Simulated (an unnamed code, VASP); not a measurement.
# CdBr2 in two plane-wave programs, part 2 of 2

One calculation is typed for both programs; each brings its own data sets. How far apart do they land? The structure shown is the end of the unnamed-code relaxation below.

VASP 6.6.1 and the unnamed code.

So far: The starting structure; the unnamed code: relaxation, LDA; VASP: single point, LDA.

### 3. VASP: single point, LDA (continued)

Level of this step: VASP Kohn-Sham DFT of a periodic cell, LDA, VASP PAW LDA potentials, recommended; plane waves and PAW (Cd, Br) (VASP).

Numbers of over 12 decimals in the logs are rounded to 6 here.

OUTCAR, selected parts (step 3):

```text
 ion  position               nearest neighbor table
   1  0.667  0.665  0.314-   3 2.73   2 2.73   3 2.73   2 2.73   3 2.73   2 2.73
   2  0.000  0.999  0.365-   1 2.73   1 2.73   1 2.73
   3  0.334  0.332  0.262-   1 2.73   1 2.73   1 2.73

----------------------------------------------------------------------------------------

  volume of cell :     396.6300

  direct lattice vectors                    reciprocal lattice vectors
     3.901532421  0.006539362  0.000000000     0.256556602 -0.147399759  0.000000000
     1.943389903  3.382566654  0.000000000    -0.000495989  0.295918456  0.000000000
     0.000000000  0.000000000 30.083086184     0.000000000  0.000000000  0.033241270

 Following reciprocal coordinates:
            Coordinates               Weight
  0.000000  0.000000  0.000000      1.000000
  0.166667 -0.000000  0.000000      2.000000
  0.333333 -0.000000  0.000000      2.000000
  0.500000 -0.000000  0.000000      1.000000
 -0.000000  0.166667  0.000000      2.000000
  0.166667  0.166667  0.000000      2.000000
  0.333333  0.166667  0.000000      2.000000
  0.500000  0.166667  0.000000      2.000000
 -0.333333  0.166667  0.000000      2.000000
 -0.166667  0.166667  0.000000      2.000000
  0.000000  0.333333  0.000000      2.000000
  0.166667  0.333333  0.000000      2.000000
  0.333333  0.333333  0.000000      2.000000
  0.500000  0.333333  0.000000      2.000000
 -0.333333  0.333333  0.000000      2.000000
 -0.166667  0.333333  0.000000      2.000000
  0.000000  0.500000  0.000000      1.000000
  0.166667  0.500000  0.000000      2.000000
  0.333333  0.500000  0.000000      2.000000
  0.500000  0.500000  0.000000      1.000000
   k-points           NKPTS =     20   k-points in BZ     NKDIM =     20   number of bands    NBANDS=     20
[...]
band No.  band energies     occupation
      1     -19.3114      2.00000
      2     -19.1110      2.00000
      3     -12.7314      2.00000
      4     -12.6740      2.00000
      5     -12.5004      2.00000
      6     -12.4246      2.00000
      7     -12.3895      2.00000
      8      -9.3736      2.00000
      9      -8.2823      2.00000
     10      -7.2543      2.00000
     11      -7.0191      2.00000
     12      -6.2211      2.00000
     13      -5.8570      2.00000
     14      -1.6231      0.00000
     15       0.2428      0.00000
     16       1.9497      0.00000
     17       2.2996      0.00000
     18       2.9020      0.00000
     19       2.9643      0.00000
     20       3.0600      0.00000

 k-point    12 :       0.1667    0.3333    0.0000
  band No.  band energies     occupation
      1     -19.3837      2.00000
      2     -19.1210      2.00000
      3     -12.7324      2.00000
      4     -12.6526      2.00000
      5     -12.5206      2.00000
      6     -12.4850      2.00000
      7     -12.4158      2.00000
      8      -9.2687      2.00000
      9      -7.7362      2.00000
     10      -7.5155      2.00000
     11      -6.7153      2.00000
     12      -6.2626      2.00000
     13      -6.1007      2.00000
     14      -1.2428      0.00000
     15       0.9884      0.00000
     16       1.2211      0.00000
     17       2.0209      0.00000
     18       2.4577      0.00000
     19       2.6893      0.00000
     20       2.7988      0.00000

 k-point    13 :       0.3333    0.3333    0.0000
  band No.  band energies     occupation
      1     -19.3109      2.00000
      2     -19.1108      2.00000
      3     -12.7308      2.00000
      4     -12.6735      2.00000
      5     -12.5008      2.00000
      6     -12.4248      2.00000
      7     -12.3896      2.00000
      8      -9.3734      2.00000
      9      -8.2823      2.00000
     10      -7.2540      2.00000
     11      -7.0208      2.00000
     12      -6.2205      2.00000
     13      -5.8589      2.00000
     14      -1.6237      0.00000
     15       0.2417      0.00000
     16       1.9503      0.00000
     17       2.3001      0.00000
     18       2.9013      0.00000
     19       2.9663      0.00000
     20       3.0614      0.00000

 k-point    14 :       0.5000    0.3333    0.0000
  band No.  band energies     occupation
      1     -19.1617      2.00000
      2     -19.0912      2.00000
      3     -12.6945      2.00000
      4     -12.6179      2.00000
      5     -12.4803      2.00000
      6     -12.4046      2.00000
      7     -12.3502      2.00000
      8      -9.4930      2.00000
      9      -8.5221      2.00000
     10      -7.7260      2.00000
     11      -7.3198      2.00000
     12      -6.3228      2.00000
     13      -6.0582      2.00000
     14      -1.4831      0.00000
     15       0.9696      0.00000
     16       1.9189      0.00000
     17       2.7016      0.00000
     18       2.7228      0.00000
     19       3.4473      0.00000
     20       3.8543      0.00000

------------------------ aborting loop because EDIFF is reached ----------------------------------------

 vacuum level on the upper side and lower side of the slab       (xc-potential included)        -0.132        -0.132

  FORCE on cell =-STRESS in cart. coord.  units (eV):
  Direction    XX          YY          ZZ          XY          YZ          ZX
  --------------------------------------------------------------------------------------
  augment    10.42545    10.42537    10.31728     0.00002     0.00023     0.00079
  -------------------------------------------------------------------------------------
  Total        0.2015068      0.1984353      0.1694231      0.0054153      0.0014378      0.0039260
  in kB        0.8139820      0.8015747      0.6843807      0.0218749      0.0058081      0.0158591
  external PRESSURE =       0.7666458 kB  Pullay stress =       0.0000000 kB

 VOLUME and BASIS-vectors are now :
 -----------------------------------------------------------------------------
  energy-cutoff  :      520.00
  volume of cell :      396.63
      direct lattice vectors                 reciprocal lattice vectors
     3.901532421  0.006539362  0.000000000     0.256556602 -0.147399759  0.000000000
     1.943389903  3.382566654  0.000000000    -0.000495989  0.295918456  0.000000000
     0.000000000  0.000000000 30.083086184     0.000000000  0.000000000  0.033241270

 POSITION                                       TOTAL-FORCE (eV/Angst)
 -----------------------------------------------------------------------------------
      3.89630      2.25544      9.43698         0.000000      0.000000      0.000000
      1.94263      3.37842     10.98455         0.001258      0.000454      0.055861
      1.94844      1.12591      7.88942        -0.001258     -0.000454     -0.055861
 -----------------------------------------------------------------------------------
    total drift:                               -0.000000     -0.000007     -0.000049

  FREE ENERGIE OF THE ION-ELECTRON SYSTEM (eV)
  ---------------------------------------------------
  free  energy   TOTEN  =        -8.1694173044 eV

  energy  without entropy=       -8.1694173043  energy(sigma->0) =       -8.16941730

 vacuum level on the upper side and lower side of the slab         1.406         1.406

[... 6 further parts left out ...]
```

### 4. Side by side

Known differences besides the potentials themselves: the two LDA forms differ slightly; the unnamed code cuts the interaction across the vacuum, VASP repeats the sheet with a dipole correction (LDIPOL); the data sets hold 34 valence electrons in the unnamed code (on its default PAW (the set named soft_2) files) and 26 in VASP; the cutoff is 420 eV in the unnamed code and 520 eV in VASP; VASP's log shows a relativistic correction to its local exchange, the unnamed code's none. Total energies have different zeros and are not compared.

The two programs side by side:

| quantity | unnamed code | VASP | difference |
| --- | --- | --- | --- |
| gap on the k mesh (eV) | 3.270 | 3.291 | -0.021 |

Forces (eV/Å; atoms numbered as in POSCAR):

```
atom       unnamed x, y, z           VASP x, y, z
 Cd1   0.000, 0.000, 0.000    0.000, 0.000, 0.000
 Br2  0.001, 0.000, -0.003    0.001, 0.000, 0.056
 Br3  -0.001, 0.000, 0.003  -0.001, 0.000, -0.056
```

The forces differ by 28 meV/Å r.m.s., where the r.m.s. force is 0.001 eV/Å in the unnamed code and 0.026 eV/Å in VASP: the atoms lie near their places of rest in the unnamed code, so a percentage would say little (all taken over all components). A gap on the mesh is an upper bound, since the band edges may lie between its points. Where the cell holds vacuum, a pressure given here is an average over it and none of the material.

### 5. What came out

| Property | Result |
| --- | --- |
| r.m.s. force difference (single point, LDA) | 28 meV/Å |

**Reading.** The r.m.s. force difference is 28 meV/Å (single point, LDA), beyond the 12 meV/Å picked in this series as the mark of a large difference. The data sets hold unlike numbers of valence electrons (34 in the unnamed code and 26 in VASP), so part of the differences may come from the potentials. What causes the difference of the single point, LDA pair stays open here. Such differences can come from data sets, numerical settings and the points named under the comparisons, not from the functional's error against experiment.

Run times and hardware (LDA, CdBr2, 3 atoms, k-mesh 6×6×1), on shared hosts:

| program | run | cutoff | hardware | wall time |
| --- | --- | --- | --- | --- |
| VASP | SCF | 520 eV | 1 MPI rank of an x86-64 processor (model not recorded) | not given |
| unnamed code | cell relaxation | 420 eV | 1 thread of Arm Neoverse V2 | 54 s |

[Lines on the potential files, build, host, timing and source positions are cut from VASP's logs without a mark.]

[Logs are printed without paths, hosts, clocks, repeated set-up lines and the standing remarks that a program may print on its own settings, such as how far it seeks lower states.]

[Hosts, paths, dates, database ids (printed as entryN), source tags and the programs' standing remarks are cut or masked in the printed files.]

[VASP runs that did not converge can be left out without a line of their own.]
